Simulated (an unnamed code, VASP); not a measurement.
# SnO2 (P4_2/mnm) in two plane-wave programs

Wanted: the spread between two codes on one cell, functional and k mesh. The cell is taken from a series of runs on this material, whose earlier steps may have relaxed, scaled, displaced or heated it; both programs get it as it stands.

Calculated with the unnamed code; plane waves, with VASP 6.6.1 beside it; PBE0.

## 1. The starting structure

The structure is tetragonal, space group P4_2/mnm (No. 136). Conventional cell: a = 4.768 Å, b = 4.768 Å, c = 3.212 Å, α = 90.00°, β = 90.00°, γ = 90.00°. Nearest to Sn lie 6 O at 2.07 Å. Nearest to O lie 3 Sn at 2.07 Å. Farther neighbours and most contacts between anions are not listed.

As a file:

```xyz
12
Lattice="0.0000 4.7684 3.2124 4.7684 0.0000 3.2124 4.7684 4.7684 0.0000" Properties=species:S:1:pos:R:3 pbc="T T T"
Sn    2.3842    2.3842    1.6062
Sn    7.1526    7.1526    4.8186
Sn    0.0000    0.0000    0.0000
Sn    4.7684    4.7684    3.2124
O     5.6905    3.8463    1.6062
O     5.6905    3.8463    4.8186
O     3.8463    5.6905    1.6062
O     3.8463    5.6905    4.8186
O     1.4621    1.4621    0.0000
O     6.2305    6.2305    3.2124
O     3.3063    3.3063    0.0000
O     3.3063    3.3063    3.2124
```

## 2. VASP: single point, PBE0

With cell and atoms fixed, the geometry can't cause a difference; cores, projectors, grids and the points listed under the comparison can.

Lines of VASP's logs that name or quote its potential files are left out.

The run reads the wave functions of an earlier VASP run, which isn't shown here.

File INCAR:

```
SYSTEM = SnO2
PREC = Accurate
ENCUT = 520
EDIFF = 1E-06
NELM = 100
ISMEAR = 0
SIGMA = 0.01
LREAL = .FALSE.
ALGO = Normal
LHFCALC = .TRUE.
AEXX = 0.25
GGA = PE
LASPH = .TRUE.
NBANDS = 64
PRECFOCK = Fast
LORBIT = 11
LWAVE = .FALSE.
LCHARG = .FALSE.
ISIF = 2
```

File POSCAR:

```
SnO2
1.0
    0.0000000000      4.7684009400      3.2124282150
    4.7684009400      0.0000000000      3.2124282150
    4.7684009400      4.7684009400      0.0000000000
Sn O
4 8
Direct
    0.2500000000      0.2500000000      0.2500000000
    0.7500000000      0.7500000000      0.7500000000
    0.0000000000      0.0000000000      0.0000000000
    0.5000000000      0.5000000000      0.5000000000
    0.0566200000      0.4433800000      0.7500000000
    0.5566200000      0.9433800000      0.2500000000
    0.4433800000      0.0566200000      0.7500000000
    0.9433800000      0.5566200000      0.2500000000
    0.0000000000      0.0000000000      0.3066200000
    0.5000000000      0.5000000000      0.8066200000
    0.0000000000      0.0000000000      0.6933800000
    0.5000000000      0.5000000000      0.1933800000
```

File KPOINTS:

```
Automatic mesh
0
Gamma
2 2 2
0 0 0
```

Potentials, in the order of the species: Sn_d and O (PBE family, release 64).

On the command line:

```
$ export OMP_NUM_THREADS=3
$ mpirun -np 1 vasp_std
```

Numbers of over 12 decimals in the logs are rounded to 6 here.

What it wrote:

```text
[banner, memory and clock lines left out]
running    1 mpi-ranks, on    1 nodes
 distrk:  each k-point on    1 cores,    1 groups
 distr:  one band on    1 cores,    1 groups
 Offloading initialized ...    1 GPUs detected
 POSCAR found type information on POSCAR SnO
 POSCAR found :  2 types and      12 ions
 LDA part: xc-table for (Slater+PW92), standard interpolation
 found WAVECAR, reading the header
 POSCAR, INCAR and KPOINTS ok, starting setup
 FFT: planning ... GRIDC
 FFT: planning ... GRID_SOFT
 FFT: planning ... GRID
 reading WAVECAR
 the WAVECAR file was read successfully
 initial charge from wavefunction
 entering main loop
       N       E                     dE             d eps       ncg     rms          rms(c)
DAV:   1    -0.101315588780E+03   -0.10132E+03   -0.20472E+00   608   0.931E+00    0.190E+00
DAV:   2    -0.101375978754E+03   -0.60390E-01   -0.22281E-01   656   0.254E+00    0.167E+00
DAV:   3    -0.101368360297E+03    0.76185E-02   -0.16113E-02   824   0.106E+00    0.111E+00
DAV:   4    -0.101366800938E+03    0.15594E-02   -0.49691E-03   760   0.414E-01    0.675E-01
DAV:   5    -0.101366212556E+03    0.58838E-03   -0.49712E-04   600   0.148E-01    0.394E-01
DAV:   6    -0.101365992576E+03    0.21998E-03   -0.18086E-04   600   0.840E-02    0.229E-01
DAV:   7    -0.101365931117E+03    0.61458E-04   -0.43039E-05   704   0.444E-02    0.136E-01
DAV:   8    -0.101365912243E+03    0.18874E-04   -0.10964E-05   712   0.286E-02    0.821E-02
DAV:   9    -0.101365907393E+03    0.48502E-05   -0.53194E-06   584   0.174E-02    0.493E-02
DAV:  10    -0.101365906417E+03    0.97634E-06   -0.15469E-06   416   0.951E-03
   1 F= -.10136591E+03 E0= -.10136591E+03  d E =-.183199E-48
```

From OUTCAR (step 2):

```text
ion  position               nearest neighbor table
   1  0.250  0.250  0.250-   6 2.07   8 2.07   9 2.07  10 2.07  11 2.07  12 2.07   2 3.21   2 3.21
                             3 3.73   3 3.73   3 3.73   4 3.73   4 3.73   4 3.73   4 3.73   3 3.73
   2  0.750  0.750  0.750-   5 2.07   7 2.07   9 2.07  10 2.07  11 2.07  12 2.07   1 3.21   1 3.21
                             4 3.73   4 3.73   3 3.73   3 3.73   3 3.73   4 3.73   3 3.73   4 3.73
   3  0.000  0.000  0.000-   9 2.07  11 2.07   7 2.07   8 2.07   5 2.07   6 2.07   4 3.21   4 3.21
                             2 3.73   2 3.73   1 3.73   1 3.73   1 3.73   2 3.73   2 3.73   1 3.73
   4  0.500  0.500  0.500-  10 2.07  12 2.07   7 2.07   8 2.07   5 2.07   6 2.07   3 3.21   3 3.21
                             1 3.73   1 3.73   1 3.73   2 3.73   2 3.73   2 3.73   1 3.73   2 3.73
   5  0.057  0.443  0.750-   2 2.07   3 2.07   4 2.07
   6  0.557  0.943  0.250-   1 2.07   3 2.07   4 2.07
   7  0.443  0.057  0.750-   2 2.07   3 2.07   4 2.07
   8  0.943  0.557  0.250-   1 2.07   3 2.07   4 2.07
   9  0.000  0.000  0.307-   3 2.07   2 2.07   1 2.07
  10  0.500  0.500  0.807-   4 2.07   2 2.07   1 2.07
  11  0.000  0.000  0.693-   3 2.07   2 2.07   1 2.07
  12  0.500  0.500  0.193-   4 2.07   2 2.07   1 2.07

  LATTYP: Found a body centered tetragonal cell.
 ALAT       =     6.7435372802
 C/A-ratio  =     0.9527427762

 Subroutine GETGRP returns: Found 16 space group operations
 (whereof  8 operations were pure point group operations)

The static configuration has the point symmetry D_2h.
 The point group associated with its full space group is D_4h.

 Found      4 irreducible k-points:

   k-points           NKPTS =      4   k-points in BZ     NKDIM =      8   number of bands    NBANDS=     64

   dimension x,y,z NGX =    48 NGY =   48 NGZ =   50
   dimension x,y,z NGXF=    96 NGYF=   96 NGZF=  100

   ENCUT  =  520.0 eV  38.22 Ry    6.18 a.u.  10.69 10.69 12.54*2*pi/ulx,y,z

   NELECT =     104.0000    total number of electrons

 k-points in reciprocal lattice and weights: Automatic mesh
   0.00000000  0.00000000  0.00000000       0.125
   0.50000000  0.00000000  0.00000000       0.500
   0.50000000  0.50000000  0.00000000       0.125
   0.50000000  0.00000000  0.50000000       0.250

  exchange ACFDT corr.  =         0.00000000  see jH, gK, PRB 81, 115126

 average (electrostatic) potential at core
       1 -93.2851       2 -93.2851       3 -93.2851       4 -93.2851       5 -61.4260
       6 -61.4260       7 -61.4260       8 -61.4260       9 -61.4260      10 -61.4260
      11 -61.4260      12 -61.4260

 E-fermi :   4.2494

 k-point     1 :       0.0000    0.0000    0.0000
  band No.  band energies     occupation
    ...
     48       3.2657      2.00000
     49       3.2658      2.00000
     50       3.4473      2.00000
     51       3.4473      2.00000
     52       4.1470      2.00000
     53       7.7147      0.00000
     54      11.5923      0.00000
     55      11.5923      0.00000
     56      12.9244      0.00000
     57      13.0263      0.00000
    ...

 k-point     2 :       0.5000    0.0000    0.0000
  band No.  band energies     occupation
    ...
     48       3.3040      2.00000
     49       3.3105      2.00000
     50       3.3105      2.00000
     51       3.6556      2.00000
     52       3.6556      2.00000
     53      11.2406      0.00000
     54      11.2406      0.00000
     55      13.0393      0.00000
     56      13.0393      0.00000
     57      15.5688      0.00000
    ...

 k-point     3 :       0.5000    0.5000    0.0000
  band No.  band energies     occupation
    ...
     48       2.8261      2.00000
     49       3.0273      2.00000
     50       3.0273      2.00000
     51       3.1951      2.00000
     52       3.1951      2.00000
     53      11.5186      0.00000
     54      11.5187      0.00000
     55      13.0534      0.00000
     56      13.0535      0.00000
     57      14.2385      0.00000
    ...

  Total       -1.9290415     -1.9290415     -3.4210141      0.0000000      0.0000000      0.0000000
  in kB      -21.1564698    -21.1564698    -37.5194518      0.0000000      0.0000000      0.0000000
  external PRESSURE =     -26.6107971 kB  Pullay stress =       0.0000000 kB

  energy-cutoff  :      520.00
  volume of cell :      146.09
      direct lattice vectors                 reciprocal lattice vectors
     0.000000000  4.768400940  3.212428215    -0.104856954  0.104856954  0.155645501
     4.768400940  0.000000000  3.212428215     0.104856954 -0.104856954  0.155645501
     4.768400940  4.768400940  0.000000000     0.104856954  0.104856954 -0.155645501

 POSITION                                       TOTAL-FORCE (eV/Angst)
 -----------------------------------------------------------------------------------
      2.38420      2.38420      1.60621         0.000000      0.000000     -0.000000
      7.15260      7.15260      4.81864         0.000000      0.000000     -0.000000
      0.00000      0.00000      0.00000         0.000000      0.000000     -0.000000
      4.76840      4.76840      3.21243         0.000000      0.000000     -0.000000
      5.69051      3.84629      1.60621        -0.000333      0.000333     -0.000000
      5.69051      3.84629      4.81864        -0.000333      0.000333     -0.000000
      3.84629      5.69051      1.60621         0.000333     -0.000333      0.000000
      3.84629      5.69051      4.81864         0.000333     -0.000333      0.000000
      1.46209      1.46209      0.00000         0.000333      0.000333     -0.000000
      6.23049      6.23049      3.21243         0.000333      0.000333     -0.000000
      3.30631      3.30631      0.00000        -0.000333     -0.000333      0.000000
      3.30631      3.30631      3.21243        -0.000333     -0.000333      0.000000
 -----------------------------------------------------------------------------------
    total drift:                                0.000051      0.000072     -0.000002

  FREE ENERGIE OF THE ION-ELECTRON SYSTEM (eV)
  ---------------------------------------------------
  free  energy   TOTEN  =      -101.3659064167 eV

  energy  without entropy=     -101.3659064167  energy(sigma->0) =     -101.36590642

 total charge
# of ion       s       p       d       tot
------------------------------------------
    1        0.847   1.076  10.379  12.302
    2        0.847   1.076  10.379  12.302
    3        0.847   1.076  10.379  12.302
    4        0.847   1.076  10.379  12.302
    5        1.560   3.540   0.000   5.100
    6        1.560   3.540   0.000   5.100
    7        1.560   3.540   0.000   5.100
    8        1.560   3.540   0.000   5.100
    9        1.560   3.540   0.000   5.100
   10        1.560   3.540   0.000   5.100
   11        1.560   3.540   0.000   5.100
   12        1.560   3.540   0.000   5.100
--------------------------------------------------
tot         15.867  32.623  41.518  90.008

[... 1 further part left out ...]
```

The k-mesh is coarse for unscreened exact exchange, which converges slowly with it.

(Part 1 of 2 ends here.)

[Lines on the potential files, build, host, timing and source positions are cut from VASP's logs without a mark.]

[Logs are printed without paths, hosts, clocks, repeated set-up lines and the standing remarks that a program may print on its own settings, such as how far it seeks lower states.]

[Hosts, paths, dates, database ids (printed as entryN), source tags and the programs' standing remarks are cut or masked in the printed files.]

[VASP runs that did not converge can be left out without a line of their own.]
